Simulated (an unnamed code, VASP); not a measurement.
**Sr2TaGaO6 in two plane-wave programs**

One calculation is typed for both programs; each brings its own data sets and cutoff. How far apart do they land?

Method: plane waves, with VASP 6.6.1 beside it; band structure at PBE, band structure at r2SCAN and band structure at r2SCAN, spin-orbit coupling, in the unnamed code.

## Step 1: The starting structure

The structure is tetragonal, space group I4/m (No. 87). Conventional cell: a = 5.575 Å, b = 5.575 Å, c = 7.895 Å, α = 90.00°, β = 90.00°, γ = 90.00°. Nearest to Ta lie 6 O at 1.98 Å. Nearest to Sr lie 12 O at 2.62 to 2.97 Å. Nearest to Ga lie 6 O at 1.97 to 1.99 Å. Nearest to O lie 1 Ta at 1.98 Å and 1 Ga at 1.99 Å and 4 Sr at 2.62 to 2.97 Å. Nearest to O lie 1 Ga at 1.97 Å and 1 Ta at 1.98 Å and 4 Sr at 2.79 Å. Farther neighbours and most contacts between anions are not listed.

## Step 2: unnamed code: band structure, PBE

The unnamed code runs on its default PAW (the set named soft_2) files.

Levels along a path test the potential and the projectors away from the mesh points.

Input file input.yaml:

```yaml
crystal:
  lattice:
    - [-2.787695, 2.787695, 3.94745]
    - [2.787695, -2.787695, 3.94745]
    - [2.787695, 2.787695, -3.94745]
  atoms:
    - { symbol: Ta, position: [0.5, 0.5, 0.0] }
    - { symbol: Sr, position: [0.25, 0.75, 0.5] }
    - { symbol: Sr, position: [0.75, 0.25, 0.5] }
    - { symbol: Ga, position: [0.0, 0.0, 0.0] }
    - { symbol: O, position: [0.7174355653, 0.2185967443, 0.9360323096] }
    - { symbol: O, position: [0.7814032557, 0.7174355653, 0.4988388209] }
    - { symbol: O, position: [0.2825644347, 0.7814032557, 0.0639676904] }
    - { symbol: O, position: [0.2185967443, 0.2825644347, 0.5011611791] }
    - { symbol: O, position: [0.7503241146, 0.7503241146, 0.0] }
    - { symbol: O, position: [0.2496758854, 0.2496758854, 0.0] }
hamiltonian:
  xc: pbe
  pseudopotentials: { kind: paw }
kpoints:
  mp_grid: { grid: [6, 6, 6] }
  band_path:
    path:
      - [0.0, 0.0, 0.0]
      - [0.0, 0.0, 0.14286]
      - [0.0, 0.0, 0.21429]
      - [0.0, 0.0, 0.42857]
      - [-0.03562, 0.03562, 0.5]
      - [-0.14249, 0.14249, 0.5]
      - [-0.24936, 0.24936, 0.5]
      - [-0.28517, 0.28517, 0.46419]
      - [-0.33887, 0.33887, 0.41049]
      - [-0.37468, 0.37468, 0.37468]
      - [-0.2141, 0.2141, 0.2141]
      - [-0.05353, 0.05353, 0.05353]
      - [0.07143, 0.07143, -0.07143]
      - [0.28571, 0.28571, -0.28571]
      - [0.5, 0.5, -0.5]
      - [0.46419, 0.53581, -0.46419]
      - [0.41049, 0.58951, -0.41049]
      - [0.37468, 0.62532, -0.37468]
      - [0.2141, 0.57161, -0.2141]
      - [0.05353, 0.5179, -0.05353]
      - [0.03571, 0.46429, 0.03571]
      - [0.14286, 0.35714, 0.14286]
      - [0.25, 0.25, 0.25]
      - [0.32143, 0.32143, 0.10733]
      - [0.42857, 0.42857, -0.10669]
      - [0.5, 0.5, -0.24936]
      - [0.5, 0.5, -0.35678]
      - [0.5, 0.5, -0.46419]
      - [0.03571, 0.03571, 0.46429]
      - [0.14286, 0.14286, 0.35714]
      - [0.25, 0.25, 0.25]
    npoints: 1
scf:
  occupations: { method: gaussian, width: 0.03 }
  n_extra_bands: 11
output:
  forces: true
  stress: true
  eigenvalues: true
```

The run is started by

```sh
$ dft run input.yaml --threads 4 --pin off --max-ram 9216MiB --backend cpu --events-out ev --progress --plain --runs-dir out
```

Numbers of over 12 decimals in the logs are rounded to 6 here.

The program printed:

```text
scf.n_extra_bands = 11 over 41 filled bands (N_el = 82.0): the run solves 52 bands
Engine: dft, aarch64-unknown-linux-gnu
Pseudopotentials: kind: paw
Pseudopotential: Ta, paw, valence charge 13, recommended cutoff 420 eV (normal), Ta.paw
Pseudopotential: Sr, paw, valence charge 10, recommended cutoff 420 eV (normal), Sr.paw
Pseudopotential: Ga, paw, valence charge 13, recommended cutoff 420 eV (normal), Ga.paw
Pseudopotential: O, paw, valence charge 6, recommended cutoff 420 eV (normal), O.paw
Functional definition: PBE
  parameter kappa = 0.804
  parameter beta = 0.066725
  exchange = pbe_x(kappa = kappa, mu = beta*pi^2/3)
  correlation = pbe_c(beta = beta)
Crystal: 10 atoms, lattice volume = 122.706 Å³
Basis set: ecut = 420 eV, 2421 PW (Γ), exchange–correlation on 80×80×80 points (8 copies of the dense FFT grid, shifted against one another)
Bands: 52, of which v1, the nominal top of the filled ones, is band 41 counted from 1 (40 counted from 0)
Symmetry: 8 space group operations
Space group: I4/m (ITA 87), of the structure as read, at distance tolerance 5.0e-5 Å
k-points: 36 of 216
Non-local potential: Ta, projectors of the file, l = 0: 3, l = 1: 2, l = 2: 2, l = 3: 1
Non-local potential: Sr, projectors of the file, l = 0: 3, l = 1: 2, l = 2: 2
Non-local potential: Ga, projectors of the file, l = 0: 2, l = 1: 2, l = 2: 3, l = 3: 1
Non-local potential: O, projectors of the file, l = 0: 2, l = 1: 2, l = 2: 1
PAW form: soft (Blöchl's): semilocal exchange-correlation on the pseudo side does not see the compensation charge
PAW one-centre angular grid: Ta, 590 points (default); XC on 64 Gauss nodes
PAW one-centre angular grid: Sr, 110 points (default); XC on 64 Gauss nodes
PAW one-centre angular grid: Ga, 590 points (default); XC on 64 Gauss nodes
PAW one-centre angular grid: O, 110 points (default); XC on 64 Gauss nodes
Initial density: superposition of atomic densities (neutral atoms: chi_scale 0, normalization atom), corrected by the library's trained network
Initial wavefunctions: pseudopotential atomic-orbital guess
Functional: x = pbe(κ = 0.804, μ = 0.219515), c = pbe(β = 0.066725)
SCF iter   1: F=—  HF=-24220.949586 eV  |F-HF|=—  |Δ(HF+E_count)|=         —  Δρ=8.59e-4  dr2=4.42e-4  ethr=1.77e-3  ⟨swp⟩=9.7  Hψ=9783  notcnv=0  defer=7
preconditioner: auto → Resta (q_TF=auto, 2.551 Å⁻¹)  ε∞=4.4  [insulator: Δε(μ)=4.188 eV  Ē_g=15.222 eV  σ=0.030 eV  W_gap=1.00  n_scr=26 (ndim 8)  ℏωp=28.0 eV  f_vac=0.000  D(μ)=0.00/eV (n_scr^D=0)  ε∞_Penn≈4.4]
SCF iter   2: F=—  HF=-24220.952991 eV  |F-HF|=—  |Δ(HF+E_count)|=   3.40e-3  Δρ=6.92e-4  dr2=5.79e-4  ethr=5.40e-7  ⟨swp⟩=3.7  Hψ=4436  notcnv=0  defer=103
SCF iter   3: F=—  HF=-24220.953049 eV  |F-HF|=—  |Δ(HF+E_count)|=   5.84e-5  Δρ=3.71e-4  dr2=1.72e-4  ethr=5.40e-7  ⟨swp⟩=2.0  Hψ=2319  notcnv=0  defer=103
SCF iter   4: F=—  HF=-24220.953154 eV  |F-HF|=—  |Δ(HF+E_count)|=   1.05e-4  Δρ=1.97e-4  dr2=5.83e-5  ethr=2.10e-7  ⟨swp⟩=2.6  Hψ=3053  notcnv=0  defer=103
SCF iter   5: F=—  HF=-24220.953167 eV  |F-HF|=—  |Δ(HF+E_count)|=   1.29e-5  Δρ=3.43e-5  dr2=1.71e-6  ethr=7.11e-8  ⟨swp⟩=2.0  Hψ=2647  notcnv=0  defer=103
SCF iter   6: F=—  HF=-24220.953167 eV  |F-HF|=—  |Δ(HF+E_count)|=   2.60e-8  Δρ=1.90e-5  dr2=3.78e-7  ethr=2.08e-9  ⟨swp⟩=2.2  Hψ=2755  notcnv=0  defer=103
SCF iter   7: F=—  HF=-24220.953167 eV  |F-HF|=—  |Δ(HF+E_count)|=   3.06e-8  Δρ=1.02e-5  dr2=1.83e-7  ethr=1.22e-10  ⟨swp⟩=11.7  Hψ=8870  notcnv=0
SCF iter   8: F=-24220.953167 eV  HF=-24220.953167 eV  |F-HF|=1.86e-8  |Δ(HF+E_count)|=   4.22e-8  Δρ=3.55e-6  dr2=2.26e-8  ethr=1.22e-10  ⟨swp⟩=5.0  Hψ=5926  notcnv=0
SCF 1 converged in 8 iterations: F = -24220.953167 eV  dr2 = 2.26e-8
  greatest PAW one-centre occupation: 0.999 electrons in one spin orbital (limit 2), on the Ta atom at site 0 (counted from 0), in its partial waves of l = 0
NSCF: frozen V_eff on 31 k-points
SCF converged after 8 iterations
Free energy (F): -24220.953167 eV
Harris-Foulkes:  -24220.953167 eV  (|F-HF|=1.86e-8)
Internal energy: -24220.953167 eV  (E = F + TS)
E sigma→0 (E₀):  -24220.953167 eV
Fermi energy:    12.032903 eV
--- Per-component energies (eV) ---
  E_band       = -233.732445
  E_kinetic    = 2031.927887
  E_local      = -5603.128841  (includes V_loc(G=0)·N_el)
  E_nonlocal   = 1141.199513
  E_hartree    = 2096.479993
  E_xc         = -1080.344820
  E_vxc        = -1156.306117  (∫ρ·V_xc dr)
  E_paw        = -16735.703870  (= ΣΔE_a)
  E_vpaw       = -840.405495  (= ΣTr[D̂ρ^β])
  E_aug_tail   = 0.014593  (compensation charges beyond the density's cutoff)
  E_ewald      = -6071.397623
  E_smearing   = -0.000000  (= −TS)
  E_closure    = 0.000000  (closes the sum)
  Σ components = -24220.953167   (vs F -24220.953167, Δ=0.00e0)
--- Forces (eV/Å), atoms counted from 1 ---
  atom   1  Ta     0.00000000    -0.00000000    -0.00000000
  atom   2  Sr     0.00000000     0.00000000     0.00000000
  atom   3  Sr     0.00000000     0.00000000     0.00000000
  atom   4  Ga     0.00000000     0.00000000     0.00000000
  atom   5  O     -0.04909325     0.01749419     0.00000000
  atom   6  O      0.01749419     0.04909325     0.00000000
  atom   7  O      0.04909325    -0.01749419    -0.00000000
  atom   8  O     -0.01749419    -0.04909325     0.00000000
  atom   9  O      0.00000000    -0.00000000     0.03352947
  atom  10  O      0.00000000     0.00000000    -0.03352947
  max |Σ_I F_I| component: 6.94e-18 eV/Å
--- Stress (GPa, compression-positive) ---
        4.396840       0.000000       0.000000
       -0.000000       4.396840       0.000000
        0.000000      -0.000000       5.903722
  P = ⅓ Tr σ = 4.8991 GPa (48.991 kbar)
--- Band table (eV; the first three rows and the last of 36) ---
  k-point 0: bands = [... 37 lower, 9.4689, 9.6780, 9.9305, 9.9305, 14.1309, 14.1309, 14.2210, 15.1556, ... 7 higher]
  k-point 1: bands = [... 37 lower, 9.3174, 9.6018, 9.6695, 9.9348, 14.1638, 14.4044, 14.4386, 15.7033, ... 7 higher]
  k-point 2: bands = [... 37 lower, 9.0404, 9.2188, 9.2831, 9.9230, 14.2450, 14.6826, 14.9373, 15.8732, ... 7 higher]
  k-point 35: bands = [... 37 lower, 8.5209, 9.1816, 9.1816, 9.8168, 14.3299, 15.1789, 15.2304, 15.2304, ... 7 higher]
```

Wall time 6.3 s (4 threads of Arm Neoverse V1, shared host); peak memory 0.58 GiB; 24 s of CPU time.

Reading the cycles: dr2 is the Hartree energy of the density residual (eV), the measure of convergence; HF is the Harris–Foulkes estimate of the energy, which meets the free energy F at convergence.

(Continued in part 2 of 4.)

[Lines on the potential files, build, host, timing and source positions are cut from VASP's logs without a mark.]

[Logs are printed without paths, hosts, clocks, repeated set-up lines and the standing remarks that a program may print on its own settings, such as how far it seeks lower states.]

[Hosts, paths, dates, database ids (printed as entryN), source tags and the programs' standing remarks are cut or masked in the printed files.]
